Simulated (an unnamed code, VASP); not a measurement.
# MoS2 in two plane-wave programs

One calculation is typed for both programs; each brings its own data sets and cutoff. How far apart do they land?

Program: the unnamed code. Level of theory: plane waves, with VASP 6.6.1 beside it; single point at PBE and G0W0 gap at PBE. Results are calculated unless marked as measured.

The database entry behind the starting cell differs from later determinations by our own check (about 0.3 % long), so it need not match the best structure at ambient conditions.

### Step 1. Set-up

It takes space group P6_3/mmc (No. 194, hexagonal). The conventional cell has a = 3.137 Å, b = 3.137 Å, c = 12.324 Å, α = 90.00°, β = 90.00°, γ = 120.00°. Nearest to Mo lie 6 S at 2.39 Å. Nearest to S lie 3 Mo at 2.39 Å. Farther neighbours and most contacts between anions are not listed.

Structure file:

```cif
data_structure
_symmetry_space_group_name_H-M 'P6_3/mmc'
_symmetry_Int_Tables_number 194
_cell_length_a 3.1373
_cell_length_b 3.1373
_cell_length_c 12.3240
_cell_angle_alpha 90.000
_cell_angle_beta 90.000
_cell_angle_gamma 120.000
_cell_volume 105.05
loop_
_atom_site_label
_atom_site_type_symbol
_atom_site_symmetry_multiplicity
_atom_site_Wyckoff_symbol
_atom_site_fract_x
_atom_site_fract_y
_atom_site_fract_z
_atom_site_occupancy
Mo1 Mo 2 c 0.66667 0.33333 0.75000 1
S1 S 4 f 0.66667 0.33333 0.37671 1
```

### Step 2. VASP: single point, PBE

With cell and atoms fixed, the geometry can't cause a difference; cores, projectors, grids and the points listed under the comparison can.

Lines of VASP's logs that name or quote its potential files are left out.

Input file INCAR:

```
SYSTEM = MoS2
PREC = Accurate
ENCUT = 370
EDIFF = 1E-08
NELM = 100
ISMEAR = 0
SIGMA = 0.01
LREAL = .FALSE.
ALGO = Normal
GGA = PE
NBANDS = 32
LASPH = .TRUE.
LORBIT = 11
LWAVE = .TRUE.
LCHARG = .FALSE.
KPAR = 4
```

Input file POSCAR:

```
MoS2
1.0
    3.1373100000      0.0000000000      0.0000000000
   -1.5686550000      2.7169901596      0.0000000000
    0.0000000000      0.0000000000     12.3240000000
Mo S
2 4
Direct
    0.6666666667      0.3333333333      0.7500000000
    0.3333333333      0.6666666667      0.2500000000
    0.6666666667      0.3333333333      0.3767056880
    0.3333333333      0.6666666667      0.8767056880
    0.6666666667      0.3333333333      0.1232943120
    0.3333333333      0.6666666667      0.6232943120
```

Input file KPOINTS:

```
Automatic mesh
0
Gamma
6 6 1
0 0 0
```

Potentials, in the order of the species: Mo_sv_GW and S_GW (PBE family, release 64).

Launch:

```bash
> mpirun -np 8 vasp_std
```

Numbers of over 12 decimals in the logs are rounded to 6 here.

The log of the run:

```text
[banner, memory and clock lines left out]
running    8 mpi-ranks, on    1 nodes
 distrk:  each k-point on    2 cores,    4 groups
 distr:  one band on    1 cores,    2 groups

 POSCAR found type information on POSCAR MoS
 POSCAR found :  2 types and       6 ions
|                                                                             |
|           W    W    AA    RRRRR   N    N  II  N    N   GGGG   !!!           |
|           W    W   A  A   R    R  NN   N  II  NN   N  G    G  !!!           |
|           W    W  A    A  R    R  N N  N  II  N N  N  G       !!!           |
|           W WW W  AAAAAA  RRRRR   N  N N  II  N  N N  G  GGG   !            |
|           WW  WW  A    A  R   R   N   NN  II  N   NN  G    G                |
|           W    W  A    A  R    R  N    N  II  N    N   GGGG   !!!           |
|                                                                             |
|     For optimal performance we recommend to set                             |
|       NCORE = 2 up to number-of-cores-per-socket                            |
|     NCORE specifies how many cores store one orbital (NPAR=cpu/NCORE).      |
|     This setting can greatly improve the performance of VASP for DFT.       |
|     The default, NCORE=1 might be grossly inefficient on modern             |
|     multi-core architectures or massively parallel machines. Do your        |
|     Unfortunately you need to use the default for GW and RPA                |
|     calculations (for HF NCORE is supported but not extensively tested      |
|     yet).                                                                   |
|                                                                             |

 LDA part: xc-table for (Slater+PW92), standard interpolation
 POSCAR, INCAR and KPOINTS ok, starting setup
 FFT: planning ... GRIDC
 FFT: planning ... GRID_SOFT
 FFT: planning ... GRID
 WAVECAR not read
 entering main loop
       N       E                     dE             d eps       ncg     rms          rms(c)
DAV:   1     0.326137799454E+03    0.32614E+03   -0.24965E+04   536   0.123E+03
DAV:   2    -0.223286054714E+02   -0.34847E+03   -0.33927E+03   648   0.491E+02
DAV:   3    -0.504538859890E+02   -0.28125E+02   -0.27911E+02   664   0.124E+02
DAV:   4    -0.517609507591E+02   -0.13071E+01   -0.13038E+01   728   0.296E+01
DAV:   5    -0.518341508546E+02   -0.73200E-01   -0.73146E-01   768   0.571E+00    0.147E+01
DAV:   6    -0.464251818690E+02    0.54090E+01   -0.48014E+01   784   0.473E+01    0.698E+00
DAV:   7    -0.450755867378E+02    0.13496E+01   -0.99719E+00   808   0.225E+01    0.393E+00
DAV:   8    -0.450204760571E+02    0.55111E-01   -0.62183E-01   656   0.514E+00    0.103E+00
DAV:   9    -0.450264561279E+02   -0.59801E-02   -0.77198E-02   752   0.159E+00    0.435E-01
DAV:  10    -0.450248184031E+02    0.16377E-02   -0.14675E-02   792   0.106E+00    0.154E-01
DAV:  11    -0.450247817834E+02    0.36620E-04   -0.24740E-03   744   0.414E-01    0.669E-02
DAV:  12    -0.450246949603E+02    0.86823E-04   -0.54648E-04   744   0.169E-01    0.869E-03
DAV:  13    -0.450247035171E+02   -0.85568E-05   -0.52286E-05   632   0.366E-02    0.862E-03
DAV:  14    -0.450247029306E+02    0.58644E-06   -0.52653E-06   728   0.190E-02    0.231E-03
DAV:  15    -0.450247032296E+02   -0.29896E-06   -0.57551E-07   608   0.515E-03    0.999E-04
DAV:  16    -0.450247033210E+02   -0.91419E-07   -0.15608E-07   624   0.227E-03    0.221E-04
DAV:  17    -0.450247033393E+02   -0.18285E-07   -0.82340E-09   392   0.103E-03    0.201E-04
DAV:  18    -0.450247033519E+02   -0.12659E-07   -0.34474E-09   392   0.537E-04    0.674E-05
DAV:  19    -0.450247033696E+02   -0.17670E-07   -0.16107E-09   392   0.499E-04    0.409E-05
DAV:  20    -0.450247033708E+02   -0.11614E-08   -0.76154E-10   392   0.336E-04
   1 F= -.45024703E+02 E0= -.45024703E+02  d E =0.000000E+00
 writing wavefunctions
```

From OUTCAR (step 2):

```text
ion  position               nearest neighbor table
   1  0.667  0.333  0.750-   4 2.39   6 2.39   4 2.39   6 2.39   4 2.39   6 2.39
   2  0.333  0.667  0.250-   3 2.39   5 2.39   3 2.39   5 2.39   3 2.39   5 2.39
   3  0.667  0.333  0.377-   2 2.39   2 2.39   2 2.39
   4  0.333  0.667  0.877-   1 2.39   1 2.39   1 2.39
   5  0.667  0.333  0.123-   2 2.39   2 2.39   2 2.39
   6  0.333  0.667  0.623-   1 2.39   1 2.39   1 2.39

  LATTYP: Found a hexagonal cell.
 ALAT       =     3.1373100000
 C/A-ratio  =     3.9282060109

 Subroutine GETGRP returns: Found 24 space group operations
 (whereof 12 operations were pure point group operations)

The static configuration has the point symmetry D_3d.
 The point group associated with its full space group is D_6h.

 Found      7 irreducible k-points:

   k-points           NKPTS =      7   k-points in BZ     NKDIM =      7   number of bands    NBANDS=     32

   dimension x,y,z NGX =    20 NGY =   20 NGZ =   80
   dimension x,y,z NGXF=    40 NGYF=   40 NGZF=  160

   ENCUT  =  370.0 eV  27.19 Ry    5.21 a.u.   4.92  4.92 19.33*2*pi/ulx,y,z

   NELECT =      52.0000    total number of electrons

 k-points in reciprocal lattice and weights: Automatic mesh
   0.00000000  0.00000000  0.00000000       0.028
   0.16666667  0.00000000  0.00000000       0.167
   0.33333333  0.00000000  0.00000000       0.167
   0.50000000  0.00000000  0.00000000       0.083
   0.16666667  0.16666667  0.00000000       0.167
   0.33333333  0.16666667  0.00000000       0.333
   0.33333333  0.33333333  0.00000000       0.056

 average (electrostatic) potential at core
       1 -99.6600       2 -99.6600       3 -87.5509       4 -87.5509       5 -87.5509
       6 -87.5509

 E-fermi :   7.8934

 k-point     1 :       0.0000    0.0000    0.0000
  band No.  band energies     occupation
    ...
     22       5.5930      2.00000
     23       5.5930      2.00000
     24       6.4542      2.00000
     25       6.4744      2.00000
     26       7.6850      2.00000
     27       9.8953      0.00000
     28       9.9081      0.00000
     29       9.9237      0.00000
     30       9.9306      0.00000
     31      10.0736      0.00000
    ...

 k-point     2 :       0.1667    0.0000    0.0000
  band No.  band energies     occupation
    ...
     22       5.0220      2.00000
     23       5.6424      2.00000
     24       6.4549      2.00000
     25       6.5307      2.00000
     26       6.9251      2.00000
     27       9.2364      0.00000
     28       9.6432      0.00000
     29       9.6538      0.00000
     30       9.8047      0.00000
     31       9.8611      0.00000
    ...

 k-point     3 :       0.3333    0.0000    0.0000
  band No.  band energies     occupation
    ...
     22       5.6258      2.00000
     23       5.6751      2.00000
     24       5.7892      2.00000
     25       5.8625      2.00000
     26       6.1230      2.00000
     27       9.1274      0.00000
     28       9.2787      0.00000
     29       9.4334      0.00000
     30       9.8637      0.00000
     31      10.2512      0.00000
    ...

  Total        3.7136726      3.7136726      3.5668409      0.0000000     -0.0000000      0.0000000
  in kB       56.6391871     56.6391871     54.3997787      0.0000000     -0.0000000      0.0000000
  external PRESSURE =      55.8927176 kB  Pullay stress =       0.0000000 kB

  energy-cutoff  :      370.00
  volume of cell :      105.05
      direct lattice vectors                 reciprocal lattice vectors
     3.137310000  0.000000000  0.000000000     0.318744402  0.184027166  0.000000000
    -1.568655000  2.716990160  0.000000000     0.000000000  0.368054333  0.000000000
     0.000000000  0.000000000 12.324000000     0.000000000  0.000000000  0.081142486

 POSITION                                       TOTAL-FORCE (eV/Angst)
 -----------------------------------------------------------------------------------
      1.56866      0.90566      9.24300         0.000000     -0.000000      0.000000
     -0.00000      1.81133      3.08100        -0.000000      0.000000      0.000000
      1.56866      0.90566      4.64252         0.000000      0.000000      0.222356
     -0.00000      1.81133     10.80452        -0.000000      0.000000      0.222356
      1.56866      0.90566      1.51948         0.000000      0.000000     -0.222356
     -0.00000      1.81133      7.68148        -0.000000      0.000000     -0.222356
 -----------------------------------------------------------------------------------
    total drift:                               -0.000000      0.000000     -0.000000

  FREE ENERGIE OF THE ION-ELECTRON SYSTEM (eV)
  ---------------------------------------------------
  free  energy   TOTEN  =       -45.0247033708 eV

  energy  without entropy=      -45.0247033708  energy(sigma->0) =      -45.02470337

 total charge
# of ion       s       p       d       f       tot
--------------------------------------------------
    1        2.110   6.054   3.063   0.031  11.258
    2        2.110   6.054   3.063   0.031  11.258
    3        1.355   2.313   0.074   0.000   3.742
    4        1.355   2.313   0.074   0.000   3.742
    5        1.355   2.313   0.074   0.000   3.742
    6        1.355   2.313   0.074   0.000   3.742
--------------------------------------------------
tot          9.640  21.358   6.424   0.062  37.485

[... 3 further parts left out ...]
```

This run has no spin polarisation, although Mo can carry a moment.

### Step 3. The unnamed code: single point, PBE

The unnamed code runs on its default PAW (the set named soft_2) files.

The same cell, functional, mesh and smearing now go to the unnamed code, which takes its cutoff from its data sets.

Input file input.yaml:

```yaml
crystal:
  lattice:
    - [3.13731, 0.0, 0.0]
    - [-1.568655, 2.7169901596, 0.0]
    - [0.0, 0.0, 12.324]
  atoms:
    - { symbol: Mo, position: [0.6666666667, 0.3333333333, 0.75] }
    - { symbol: Mo, position: [0.3333333333, 0.6666666667, 0.25] }
    - { symbol: S, position: [0.6666666667, 0.3333333333, 0.376705688] }
    - { symbol: S, position: [0.3333333333, 0.6666666667, 0.876705688] }
    - { symbol: S, position: [0.6666666667, 0.3333333333, 0.123294312] }
    - { symbol: S, position: [0.3333333333, 0.6666666667, 0.623294312] }
hamiltonian:
  xc: pbe
  pseudopotentials: { kind: paw }
kpoints:
  mp_grid: { grid: [6, 6, 1] }
scf:
  occupations: { method: gaussian, width: 0.01 }
  n_extra_bands: 5
output:
  forces: true
  stress: true
  eigenvalues: true
```

Launch:

```bash
> dft run input.yaml --threads 4 --pin off --max-ram 9216MiB --backend cpu --events-out ev --progress --plain --runs-dir out
```

The log of the run:

```text
scf.n_extra_bands = 5 over 26 filled bands (N_el = 52.0): the run solves 31 bands
Engine: dft, aarch64-unknown-linux-gnu
Pseudopotentials: kind: paw
Pseudopotential: Mo, paw, valence charge 14, recommended cutoff 420 eV (normal), Mo.paw
Pseudopotential: S, paw, valence charge 6, recommended cutoff 420 eV (normal), S.paw
Functional definition: PBE
  parameter kappa = 0.804
  parameter beta = 0.066725
  exchange = pbe_x(kappa = kappa, mu = beta*pi^2/3)
  correlation = pbe_c(beta = beta)
Crystal: 6 atoms, lattice volume = 105.050 Å³
Basis set: ecut = 420 eV, 2033 PW (Γ), exchange–correlation on 48×48×180 points (8 copies of the dense FFT grid, shifted against one another)
Bands: 31, of which v1, the nominal top of the filled ones, is band 26 counted from 1 (25 counted from 0)
Symmetry: 24 space group operations
Space group: P63/mmc (ITA 194), of the structure as read, at distance tolerance 4.7e-5 Å
k-points: 7 of 36
Non-local potential: Mo, projectors of the file, l = 0: 3, l = 1: 2, l = 2: 2, l = 3: 1
Non-local potential: S, projectors of the file, l = 0: 2, l = 1: 2, l = 2: 2
PAW form: soft (Blöchl's): semilocal exchange-correlation on the pseudo side does not see the compensation charge
PAW one-centre angular grid: Mo, 590 points (default); XC on 64 Gauss nodes
PAW one-centre angular grid: S, 110 points (default); XC on 64 Gauss nodes
Initial density: superposition of atomic densities (neutral atoms: chi_scale 0, normalization atom), corrected by the library's trained network
Initial wavefunctions: pseudopotential atomic-orbital guess
Functional: x = pbe(κ = 0.804, μ = 0.219515), c = pbe(β = 0.066725)
SCF iter   1: F=—  HF=-13525.447556 eV  |F-HF|=—  |Δ(HF+E_count)|=         —  Δρ=5.61e-3  dr2=7.61e-3  ethr=1.77e-3  ⟨swp⟩=7.0  Hψ=955  notcnv=0
preconditioner: auto → Resta (q_TF=auto, 2.427 Å⁻¹)  ε∞=8.9  [insulator: Δε(μ)=0.910 eV  Ē_g=7.719 eV  σ=0.010 eV  W_gap=1.00  n_scr=26 (ndim 8)  ℏωp=21.7 eV  f_vac=0.015  D(μ)=0.00/eV (n_scr^D=0)  ε∞_Penn≈8.9]
SCF iter   2: F=—  HF=-13525.456290 eV  |F-HF|=—  |Δ(HF+E_count)|=   8.73e-3  Δρ=3.21e-3  dr2=2.44e-3  ethr=1.46e-5  ⟨swp⟩=2.1  Hψ=429  notcnv=0  defer=6
SCF iter   3: F=—  HF=-13525.461137 eV  |F-HF|=—  |Δ(HF+E_count)|=   4.85e-3  Δρ=5.52e-4  dr2=7.02e-4  ethr=4.70e-6  ⟨swp⟩=2.0  Hψ=350  notcnv=0  defer=6
SCF iter   4: F=—  HF=-13525.461070 eV  |F-HF|=—  |Δ(HF+E_count)|=   6.64e-5  Δρ=1.21e-4  dr2=9.96e-6  ethr=1.35e-6  ⟨swp⟩=2.0  Hψ=282  notcnv=0  defer=6
SCF iter   5: F=—  HF=-13525.461218 eV  |F-HF|=—  |Δ(HF+E_count)|=   1.48e-4  Δρ=5.49e-5  dr2=2.43e-6  ethr=1.92e-8  ⟨swp⟩=2.0  Hψ=314  notcnv=0  defer=6
SCF iter   6: F=—  HF=-13525.461221 eV  |F-HF|=—  |Δ(HF+E_count)|=   3.37e-6  Δρ=1.21e-5  dr2=4.40e-7  ethr=4.67e-9  ⟨swp⟩=2.0  Hψ=329  notcnv=0  defer=6
SCF iter   7: F=-13525.461221 eV  HF=-13525.461221 eV  |F-HF|=6.80e-9  |Δ(HF+E_count)|=   1.68e-7  Δρ=3.59e-6  dr2=2.85e-8  ethr=1.92e-10  ⟨swp⟩=7.3  Hψ=849  notcnv=0
SCF 1 converged in 7 iterations: F = -13525.461221 eV  dr2 = 2.85e-8
  greatest PAW one-centre occupation: 0.998 electrons in one spin orbital (limit 2), on the Mo atom at site 1 (counted from 0), in its partial waves of l = 0
SCF converged after 7 iterations
Free energy (F): -13525.461221 eV
Harris-Foulkes:  -13525.461221 eV  (|F-HF|=6.80e-9)
Internal energy: -13525.461221 eV  (E = F + TS)
E sigma→0 (E₀):  -13525.461221 eV
Fermi energy:    11.641510 eV
--- Per-component energies (eV) ---
  E_band       = -297.578412
  E_kinetic    = 1316.128600
  E_local      = -3934.455341  (includes V_loc(G=0)·N_el)
  E_nonlocal   = 398.608069
  E_hartree    = 1520.635965
  E_xc         = -758.581206
  E_vxc        = -812.143831  (∫ρ·V_xc dr)
  E_paw        = -8803.305485  (= ΣΔE_a)
  E_vpaw       = -306.979011  (= ΣTr[D̂ρ^β])
  E_aug_tail   = 0.000074  (compensation charges beyond the density's cutoff)
  E_ewald      = -3264.491897
  E_smearing   = -0.000000  (= −TS)
  E_closure    = 0.000000  (closes the sum)
  Σ components = -13525.461221   (vs F -13525.461221, Δ=0.00e0)
--- Forces (eV/Å), atoms counted from 1 ---
  atom   1  Mo     0.00000000    -0.00000000     0.00000000
  atom   2  Mo    -0.00000000     0.00000000     0.00000000
  atom   3  S     -0.00000000     0.00000000     0.19299065
  atom   4  S     -0.00000000    -0.00000000     0.19299065
  atom   5  S     -0.00000000     0.00000000    -0.19299065
  atom   6  S     -0.00000000    -0.00000000    -0.19299065
  max |Σ_I F_I| component: 3.82e-17 eV/Å
--- Stress (GPa, compression-positive) ---
        5.662755       0.000000       0.000000
        0.000000       5.662755       0.000000
        0.000000       0.000000       5.394142
  P = ⅓ Tr σ = 5.5732 GPa (55.732 kbar)
--- Band table (eV; the first three rows and the last of 7) ---
  k-point 0: bands = [... 22 lower, 9.0967, 9.9574, 9.9764, 11.1868, 13.3994, 13.3994, 13.4263, 13.4263, ... 1 higher]
  k-point 1: bands = [... 22 lower, 9.1460, 9.9568, 10.0339, 10.4274, 12.7394, 13.1466, 13.1568, 13.3075, ... 1 higher]
  k-point 2: bands = [... 22 lower, 9.1790, 9.2930, 9.3651, 9.6254, 12.6296, 12.7816, 12.9361, 13.3660, ... 1 higher]
  k-point 6: bands = [... 22 lower, 8.4630, 8.4630, 10.4435, 10.6114, 12.3554, 12.3554, 13.0487, 14.0877, ... 1 higher]
```

The job ended after 1.5 s (4 threads of Arm Neoverse N1, shared host; peak memory 0.37 GiB).

The run ends at a pressure of 5.57 GPa, with forces up to 0.19 eV/Å.

### Step 4. Differences

Known differences besides the PAW data sets themselves: the cutoff is 420 eV in the unnamed code and 370 eV in VASP. Total energies have different zeros and are not compared.

Compared:

```tsv
quantity	unnamed code	VASP	difference
gap on the k mesh (eV)	0.910	0.909	+0.001
```

Forces (eV/Å; atoms numbered as in POSCAR):

```tsv
atom	unnamed code x, y, z	VASP x, y, z
Mo1	0.000, 0.000, 0.000	0.000, 0.000, 0.000
Mo2	0.000, 0.000, 0.000	0.000, 0.000, 0.000
S3	0.000, 0.000, 0.193	0.000, 0.000, 0.222
S4	0.000, 0.000, 0.193	0.000, 0.000, 0.222
S5	0.000, 0.000, -0.193	0.000, 0.000, -0.222
S6	0.000, 0.000, -0.193	0.000, 0.000, -0.222
```

The forces differ by 14 meV/Å r.m.s., which is 13.2 % of the r.m.s. force of 0.10 eV/Å (both taken over all components).

### Step 5. Looking for the cause

The difference is large enough to ask for its cause, so further runs change the set-up of one program at a time, as the table lists.

```tsv
run	r.m.s. force difference (meV/Å)
as above	14
The unnamed code's all-electron LAPW method	13
The unnamed code's larger PAW set (cutoff 640 eV)	13
norm-conserving potentials (cutoff 1088 eV)	15
```

Wall times of the further runs, in the table's order: the unnamed code 12 s, the unnamed code 2.8 s and the unnamed code 3.6 s, on 4 threads of Arm Neoverse N1, shared host.

(Part 1 of 2 ends here.)

[Lines on the potential files, build, host, timing and source positions are cut from VASP's logs without a mark.]

[Logs are printed without paths, hosts, clocks, repeated set-up lines and the standing remarks that a program may print on its own settings, such as how far it seeks lower states.]

[Hosts, paths, dates, database ids (printed as entryN), source tags and the programs' standing remarks are cut or masked in the printed files.]
